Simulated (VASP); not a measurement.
# Si15TeC15 (a cell with a defect) in VASP: electric field gradients with PBE

Aim: the electric field gradients of Si15TeC15 (a cell with a defect) with PBE.

Everything below comes from runs of VASP 6.6.1. Logs are shortened: lines on timing, memory, paths and dates and some standing lists are left out, and cuts for length are marked.

### 1 The cell of the first run

The cell holds a defect, 31 atoms: a = 6.188 Å, b = 6.188 Å, c = 10.129 Å, α = 90.00°, β = 90.00°, γ = 120.00°.

### 2 Electric field gradients, PBE, collinear spin

Input file INCAR:

```
SYSTEM = Si15TeC15
PREC = Accurate ; ENCUT = 520
EDIFF = 1E-8 ; ISMEAR = -1
SIGMA = 0.01 ; LREAL = .False.
LASPH = .True. ; NELM = 200
ALGO = Normal ; ISIF = 2
LWAVE = .False. ; LCHARG = .False.
ISPIN = 2 ; MAGMOM = 0 0.03 0 0 0.02 0 0 0 0 0 0 0 0.01 0 0 0 0.07 0 0 0 0.05 0.01 0 0 0.01 0 0.02 0.01 0.12 0.01 0.1
LORBIT = 11 ; NUPDOWN = 1.0
GGA = PE ; LEFG = .True.
NELECT = 127.0 ; NBANDS = 88
GGA_COMPAT = .False. ; KPAR = 2
NCORE = 2
```

Input file KPOINTS:

```
Automatic mesh
0
Gamma
  2 2 2
  0.5 0.5 0.5
```

Input file POSCAR:

```
Si15TeC15
1.0
    6.1879230256      0.0000000581      0.0000000000
   -3.0939615631      5.3588985078      0.0000000000
    0.0000000000      0.0000000000     10.1287833594
Si C Te
15 15 1
Direct
    0.3322900465      0.1605641680      0.9400618995
    0.0010209211      0.0059114056      0.6988260437
   -0.0134681384     -0.0184745575      0.1853605717
    0.3290839272      0.6582847068      0.9396048975
    0.1687800822      0.8166486353      0.4342494338
   -0.0025945111      0.5012667291      0.6887961391
   -0.0101484145      0.4827090517      0.1901323109
    0.8274917590      0.1597027997      0.9407140112
    0.6648553928      0.3356451726      0.4415584208
    0.4974076686     -0.0038258067      0.6878432176
    0.4903790248     -0.0127356581      0.1892941691
    0.8289074653      0.6582373376      0.9399302381
    0.6484249993      0.8171069941      0.4375731185
    0.5051685405      0.5036595809      0.6876264519
    0.4851785447      0.4843554225      0.1905578798
    0.3397315177      0.1682186419      0.7550300941
    0.1496483971      0.3112688075      0.2398751462
   -0.0060283125     -0.0096395878     -0.0004361681
    0.3323164819      0.6626813872      0.7524260644
    0.1562789348      0.8161652312      0.2475193308
   -0.0121148917      0.5011840886      0.5068161553
   -0.0058880939      0.4923948002      0.0026289898
    0.8288882049      0.1669361114      0.7557068452
    0.6557369903      0.3220672439      0.2526295908
    0.4963654341     -0.0040772244      0.5022644082
    0.4943699425     -0.0078659843      0.0032919296
    0.8344248167      0.6663375709      0.7552830638
    0.6514951658      0.8183700821      0.2479917167
    0.5159918551      0.5100328079      0.5050203490
    0.4954940354      0.4926286453      0.0028679943
    0.0989150140      0.1835640280      0.4688643505
```

Potentials or basis: VASP PAW PBE potentials, release 64 (Si, C, Te).

Run with:

```console
cat potpaw_PBE.64/Si/POTCAR potpaw_PBE.64/C/POTCAR potpaw_PBE.64/Te/POTCAR > POTCAR
mpirun -np 4 vasp_std > vasp.out
```

OUTCAR:

```text
SYSTEM = Si15TeC15
   PREC = Accurate
   ENCUT = 520
   EDIFF = 1E-8
   ISMEAR = -1
   LREAL = .False.
   LASPH = .True.
   NELM = 200
   ISIF = 2
   ISPIN = 2
   LORBIT = 11
   NUPDOWN = 1.0
   GGA = PE
   NELECT = 127.0

 ion  position               nearest neighbor table
   1  0.332  0.161  0.940-  16 1.87  26 1.88  30 1.89  18 1.91   2 3.02   8 3.07  15 3.07  12 3.08
                            11 3.09   4 3.09   4 3.10   3 3.10  10 3.11  12 3.11   8 3.12
   2  0.001  0.006  0.699-  23 1.88  16 1.90  27 1.91  31 2.52   8 3.01   1 3.02  12 3.07   6 3.08
                            10 3.09  14 3.09  14 3.10  10 3.10   6 3.11
   3  0.987  0.982  0.185-  17 1.85  18 1.88  20 1.90  28 1.90  12 3.03   8 3.07  31 3.07  11 3.09
                            15 3.09   7 3.09   7 3.10  15 3.10   1 3.10  11 3.10  13 3.13   5 3.13
   4  0.329  0.658  0.940-  30 1.89  19 1.90  26 1.90  22 1.91  11 3.08   1 3.09  12 3.09   8 3.09
                             8 3.09  12 3.09  15 3.10   1 3.10   6 3.10  14 3.11   7 3.12  10 3.13
   5  0.169  0.817  0.434-  21 1.85  25 1.89  20 1.89  31 2.54  13 2.97  11 3.02   9 3.05   7 3.05
                             6 3.08  10 3.12   3 3.13   9 3.14
   6  0.997  0.501  0.689-  21 1.84  27 1.88  19 1.91  23 1.92  14 3.05   9 3.07   2 3.08  10 3.08
                             5 3.08  12 3.08   4 3.10  10 3.11   2 3.11  14 3.13   8 3.14  31 3.23
   7  0.990  0.483  0.190-  17 1.85  20 1.88  24 1.90  22 1.90   5 3.05  15 3.06   8 3.06  11 3.08
                             9 3.09   3 3.09   3 3.10  11 3.11  12 3.11   4 3.12  15 3.13
   8  0.827  0.160  0.941-  23 1.87  22 1.89  26 1.89  18 1.90   2 3.01   7 3.06   1 3.07   3 3.07
                            12 3.08   4 3.09   4 3.09  11 3.10  12 3.11  10 3.11   1 3.12   6 3.14
   9  0.665  0.336  0.442-  29 1.85  21 1.85  24 1.92  25 1.92  13 3.03  14 3.05   5 3.05   6 3.07
                             7 3.09  10 3.09  15 3.09   5 3.14  31 3.15  31 3.27
  10  0.497  0.996  0.688-  25 1.88  16 1.89  19 1.90  23 1.90  14 3.07   6 3.08   9 3.09   2 3.09
                            13 3.09   2 3.10   1 3.11   6 3.11   8 3.11   5 3.12  14 3.12   4 3.13
  11  0.490  0.987  0.189-  28 1.87  26 1.88  20 1.89  24 1.91   5 3.02  13 3.07   7 3.08   4 3.08
                             1 3.09   3 3.09  15 3.09  15 3.10   8 3.10   3 3.10   7 3.11
  12  0.829  0.658  0.940-  27 1.87  18 1.88  22 1.88  30 1.90   3 3.03   2 3.07   1 3.08   8 3.08
                             6 3.08  14 3.09   4 3.09   4 3.09   8 3.11   7 3.11   1 3.11  15 3.14
  13  0.648  0.817  0.438-  29 1.79  25 1.89  28 1.92  31 2.59   5 2.97   9 3.03  14 3.04  11 3.07
                            15 3.07  10 3.09   3 3.13
  14  0.505  0.504  0.688-  29 1.85  27 1.89  19 1.90  16 1.92  13 3.04   9 3.05   6 3.05  10 3.07
                            12 3.09   2 3.09   2 3.10   4 3.11  10 3.12   6 3.13  31 3.19
  15  0.485  0.484  0.191-  17 1.87  28 1.88  24 1.89  30 1.90   7 3.06  13 3.07   1 3.07   3 3.09
                            11 3.09   9 3.09  11 3.10   4 3.10   3 3.10   7 3.13  12 3.14
  16  0.340  0.168  0.755-   1 1.87  10 1.89   2 1.90  14 1.92
  17  0.150  0.311  0.240-   7 1.85   3 1.85  15 1.87  31 2.42
  18  0.994  0.990  1.000-  12 1.88   3 1.88   8 1.90   1 1.91
  19  0.332  0.663  0.752-   4 1.90  14 1.90  10 1.90   6 1.91
  20  0.156  0.816  0.248-   7 1.88  11 1.89   5 1.89   3 1.90
  21  0.988  0.501  0.507-   6 1.84   5 1.85   9 1.85  31 2.42
  22  0.994  0.492  0.003-  12 1.88   8 1.89   7 1.90   4 1.91
  23  0.829  0.167  0.756-   8 1.87   2 1.88  10 1.90   6 1.92
  24  0.656  0.322  0.253-  15 1.89   7 1.90  11 1.91   9 1.92
  25  0.496  0.996  0.502-  10 1.88   5 1.89  13 1.89   9 1.92
  26  0.494  0.992  0.003-   1 1.88  11 1.88   8 1.89   4 1.90
  27  0.834  0.666  0.755-  12 1.87   6 1.88  14 1.89   2 1.91
  28  0.651  0.818  0.248-  11 1.87  15 1.88   3 1.90  13 1.92
  29  0.516  0.510  0.505-  13 1.79   9 1.85  14 1.85  31 2.38
  30  0.495  0.493  0.003-   1 1.89   4 1.89  12 1.90  15 1.90
  31  0.099  0.184  0.469-  29 2.38  21 2.42  17 2.42   2 2.52   5 2.54  13 2.59   3 3.07   9 3.15
                            14 3.19   6 3.23   9 3.27

  LATTYP: Found a hexagonal cell.
 ALAT       =     6.1879230256
 C/A-ratio  =     1.6368631797

  Lattice vectors:

 A1 = (   6.1879230256,   0.0000000581,   0.0000000000)
 A2 = (  -3.0939615631,   5.3588985078,   0.0000000000)
 A3 = (   0.0000000000,   0.0000000000,  10.1287833594)

Analysis of symmetry for initial positions (statically):
=====================================================================
 Subroutine PRICEL returns:
 Original cell was already a primitive cell.

 Routine SETGRP: Setting up the symmetry group for a
 hexagonal supercell.

 Subroutine GETGRP returns: Found  1 space group operations
 (whereof  1 operations were pure point group operations)
 out of a pool of 24 trial point group operations.

The static configuration has the point symmetry C_1 .

[... 235 lines left out ...]
      6      -4.7782      1.00000
[... 925 lines left out ...]
     74      13.1201      0.00000
     75      13.3210      0.00000
 Fermi energy:         9.4426239928

 spin component 2

 k-point     1 :       0.2500    0.2500    0.2500
  band No.  band energies     occupation
      1      -6.3771      1.00000
      2      -5.7790      1.00000
      3      -5.3641      1.00000
      4      -5.3218      1.00000
      5      -4.7725      1.00000
      6      -4.7306      1.00000
[... 925 lines left out ...]
     74      13.1830      0.00000
     75      13.3578      0.00000
 [bands above 75 left out]

------------------------ aborting loop because EDIFF is reached ----------------------------------------

  FORCE on cell =-STRESS in cart. coord.  units (eV):
  Direction    XX          YY          ZZ          XY          YZ          ZX
  --------------------------------------------------------------------------------------
  -------------------------------------------------------------------------------------
  Total       25.1871627     16.8298277     29.8961033     -1.0750096      5.6363993      0.3478775
  in kB      120.1467732     80.2809555    142.6091688     -5.1279667     26.8865216      1.6594312
  external PRESSURE =     114.3456325 kB  Pullay stress =       0.0000000 kB

 VOLUME and BASIS-vectors are now :
 -----------------------------------------------------------------------------
  energy-cutoff  :      520.00
  volume of cell :      335.88
      direct lattice vectors                 reciprocal lattice vectors
     6.187923026  0.000000058  0.000000000     0.161605112  0.093302757  0.000000000
    -3.093961563  5.358898508  0.000000000    -0.000000002  0.186605511  0.000000000
     0.000000000  0.000000000 10.128783359     0.000000000  0.000000000  0.098728541

 POSITION                                       TOTAL-FORCE (eV/Angst)
 -----------------------------------------------------------------------------------
      1.55941      0.86045      9.52168        -0.130397      0.122918      0.105953
     -0.01197      0.03168      7.07826         0.325904     -0.293194      0.387461
      3.06778      5.25990      1.87748        -0.020153      0.226321      0.033554
     -0.00036      3.52768      9.51705        -0.113229      0.011085      0.190790
     -1.48228      4.37634      4.39842         0.335147     -0.470227      0.096217
      4.62097      2.68624      6.97667         0.042550     -0.012527      0.281211
[... 23 lines left out ...]
      1.54190      2.63995      0.02905         0.131859     -0.033679     -0.106663
      0.04414      0.98370      4.74903        -0.707573     -0.054422     -0.398886
 -----------------------------------------------------------------------------------
    total drift:                               -0.000146     -0.000118     -0.003549

  FREE ENERGIE OF THE ION-ELECTRON SYSTEM (eV)
  ---------------------------------------------------
  free  energy   TOTEN  =      -213.2662354651 eV

  energy  without entropy=     -213.2661921316  energy(sigma->0) =     -213.26621380

 Electric field gradients (V/A^2)
---------------------------------------------------------------------
 ion       V_xx      V_yy      V_zz      V_xy      V_xz      V_yz
---------------------------------------------------------------------
   1       5.603     0.989    -6.593     3.736     0.198     0.870
   2      -5.981    -0.279     6.259     3.229     2.393     4.133
   3       7.706   -12.233     4.527     0.044     0.689    -3.562
   4       0.320     2.849    -3.170     2.052    -0.859     1.403
   5      16.134   -11.752    -4.382    -9.173    -4.891     8.280
   6       3.576    12.185   -15.761     3.383    -0.676    -1.204
[... 23 lines left out ...]
  30       1.586     0.932    -2.518    -0.181     0.358    -1.258
  31    -165.559   181.622   -16.063    12.006     8.291  -149.046
---------------------------------------------------------------------

 Electric field gradients after diagonalization (V/A^2)
 (convention: |V_zz| > |V_xx| > |V_yy|)
----------------------------------------------------------------------
 ion       V_xx      V_yy      V_zz     asymmetry (V_yy - V_xx)/ V_zz
----------------------------------------------------------------------
   1      -6.696    -1.016     7.712       0.737
   2      -7.458    -1.659     9.117       0.636
   3       7.877     5.083   -12.960       0.216
   4      -3.917    -0.173     4.090       0.915
   5     -17.979    -2.967    20.947       0.717
   6      13.418     2.409   -15.827       0.696
[... 23 lines left out ...]
  30       1.784     1.162    -2.946       0.211
  31    -168.005   -93.721   261.726       0.284
----------------------------------------------------------------------

           NMR quadrupolar parameters

 Cq : quadrupolar parameter    Cq=e*Q*V_zz/h
 eta: asymmetry parameters     (V_yy - V_xx)/ V_zz
 Q  : nuclear electric quadrupole moment in mb (millibarn)
----------------------------------------------------------------------
 ion       Cq(MHz)       eta       Q (mb)
----------------------------------------------------------------------
   1       0.019       0.737       1.000
   2       0.022       0.636       1.000
   3      -0.031       0.216       1.000
   4       0.010       0.915       1.000
   5       0.051       0.717       1.000
   6      -0.038       0.696       1.000
[... 23 lines left out ...]
  30      -0.007       0.211       1.000
  31       0.633       0.284       1.000
----------------------------------------------------------------------

 total charge

# of ion       s       p       d       tot
------------------------------------------
    1        0.713   0.975   0.000   1.688
    2        0.732   0.956   0.000   1.688
    3        0.715   0.980   0.000   1.694
    4        0.711   0.964   0.000   1.675
    5        0.726   0.963   0.000   1.689
    6        0.713   0.971   0.000   1.684
[... 23 lines left out ...]
   30        0.841   1.699   0.000   2.540
   31        1.414   1.877   0.203   3.494
--------------------------------------------------
tot         24.835  41.831   0.203  66.869

 magnetization (x)

# of ion       s       p       d       tot
------------------------------------------
    1        0.000   0.001   0.000   0.001
    2        0.009   0.028   0.000   0.037
    3       -0.000   0.001   0.000   0.000
    4        0.000  -0.000   0.000   0.000
    5        0.005   0.025   0.000   0.029
    6       -0.000  -0.000   0.000  -0.000
[... 23 lines left out ...]
   30        0.001   0.005   0.000   0.006
   31        0.057   0.045   0.017   0.119
--------------------------------------------------
tot          0.112   0.361   0.017   0.490
```

Wall time 6.3 min (4 MPI ranks of AMD EPYC 7R13 (Zen 3), shared host); peak memory 0.51 GiB.

Results:

| Item | Value |
| --- | --- |
| Free energy | -213.2662 eV |
| Largest force | 1.091 eV/Å |
| Net moment | 1.00 μB per cell |
| Site moments | Si +0.00, +0.04, +0.03, -0.00, +0.01, +0.02 (each value once); C +0.00, +0.06, +0.08, +0.01, +0.02, +0.07 (each value once); Te +0.12 μB |
| Largest electric field gradient by atom | Si +7.7, +9.1, -13.0, +4.1, +20.9, -15.8, -15.7, -5.8, +18.4, -5.9, -5.4, +4.5, -29.1, -14.3, -11.9; C -2.5, +10.1, -5.2, +1.6, +2.8, +16.9, -3.4, +2.0, +2.5, +6.7, +2.6, +14.6, -2.9 (each value once); Te +261.7 V/Å² |
| Valence electrons inside the program's atomic spheres | Si 1.69, 1.68, 1.67, 1.70 (each value once); C 2.54, 2.51, 2.55, 2.53 (each value once); Te 3.49 |

Forces on the atoms (eV/Å):
```
Si  -0.130  0.123  0.106
Si   0.326 -0.293  0.387
Si  -0.020  0.226  0.034
Si  -0.113  0.011  0.191
Si   0.335 -0.470  0.096
Si   0.043 -0.013  0.281
Si   0.124  0.001  0.021
Si  -0.106  0.124  0.071
Si   0.290 -0.178 -0.142
Si   0.034 -0.034  0.314
Si  -0.149  0.088  0.074
Si  -0.128 -0.021  0.035
Si  -0.339  0.739 -0.727
Si   0.134 -0.097  0.456
Si  -0.335 -0.085  0.000
C   -0.124  0.053 -0.138
C    0.350  0.184 -0.226
C    0.089 -0.107 -0.069
C   -0.133  0.094 -0.231
C    0.149 -0.028 -0.008
C   -0.329  0.510 -0.199
C    0.038 -0.053 -0.116
C   -0.206  0.077 -0.146
C    0.097 -0.080  0.003
C    0.077 -0.004  0.004
C    0.105 -0.080 -0.071
C   -0.172  0.099 -0.160
C    0.170 -0.222  0.193
C    0.499 -0.478  0.470
C    0.132 -0.034 -0.107
Te  -0.708 -0.054 -0.399
```

Electric field gradients, principal values (V/Å²):
```tsv
atom	least	middle	greatest (by size)
1 Si	-1.016	-6.696	7.712
2 Si	-1.659	-7.458	9.117
3 Si	5.083	7.877	-12.960
4 Si	-0.173	-3.917	4.090
5 Si	-2.967	-17.979	20.947
6 Si	2.409	13.418	-15.827
7 Si	3.977	11.747	-15.724
8 Si	1.015	4.796	-5.811
9 Si	-6.976	-11.387	18.363
10 Si	0.691	5.245	-5.936
11 Si	1.398	4.004	-5.402
12 Si	-0.419	-4.037	4.455
13 Si	9.672	19.436	-29.108
14 Si	1.698	12.631	-14.330
15 Si	0.435	11.472	-11.907
16 C	0.085	2.413	-2.498
17 C	-3.756	-6.376	10.132
18 C	2.035	3.213	-5.249
19 C	-0.263	-1.383	1.646
20 C	-0.165	-2.664	2.828
21 C	-6.329	-10.592	16.920
22 C	0.640	2.796	-3.436
23 C	0.788	1.670	-2.458
24 C	-0.337	-1.621	1.958
25 C	-0.390	-2.121	2.511
26 C	0.896	1.599	-2.495
27 C	-2.191	-4.513	6.704
28 C	-0.461	-2.176	2.637
29 C	-3.806	-10.762	14.568
30 C	1.162	1.784	-2.946
31 Te	-93.721	-168.005	261.726
```

Caveat: the k points lie up to 0.59 Å⁻¹ apart; the cell carries a net charge on a neutralising background, which shifts energy and pressure; the cell is charged against a uniform background, so pressure and absolute levels hang on convention; without QUAD_EFG the Cq values of the log hold for a quadrupole moment of 1 mb, not for the nuclei; the total moment is fixed, so each spin has its own Fermi level and the state may be an excited one.
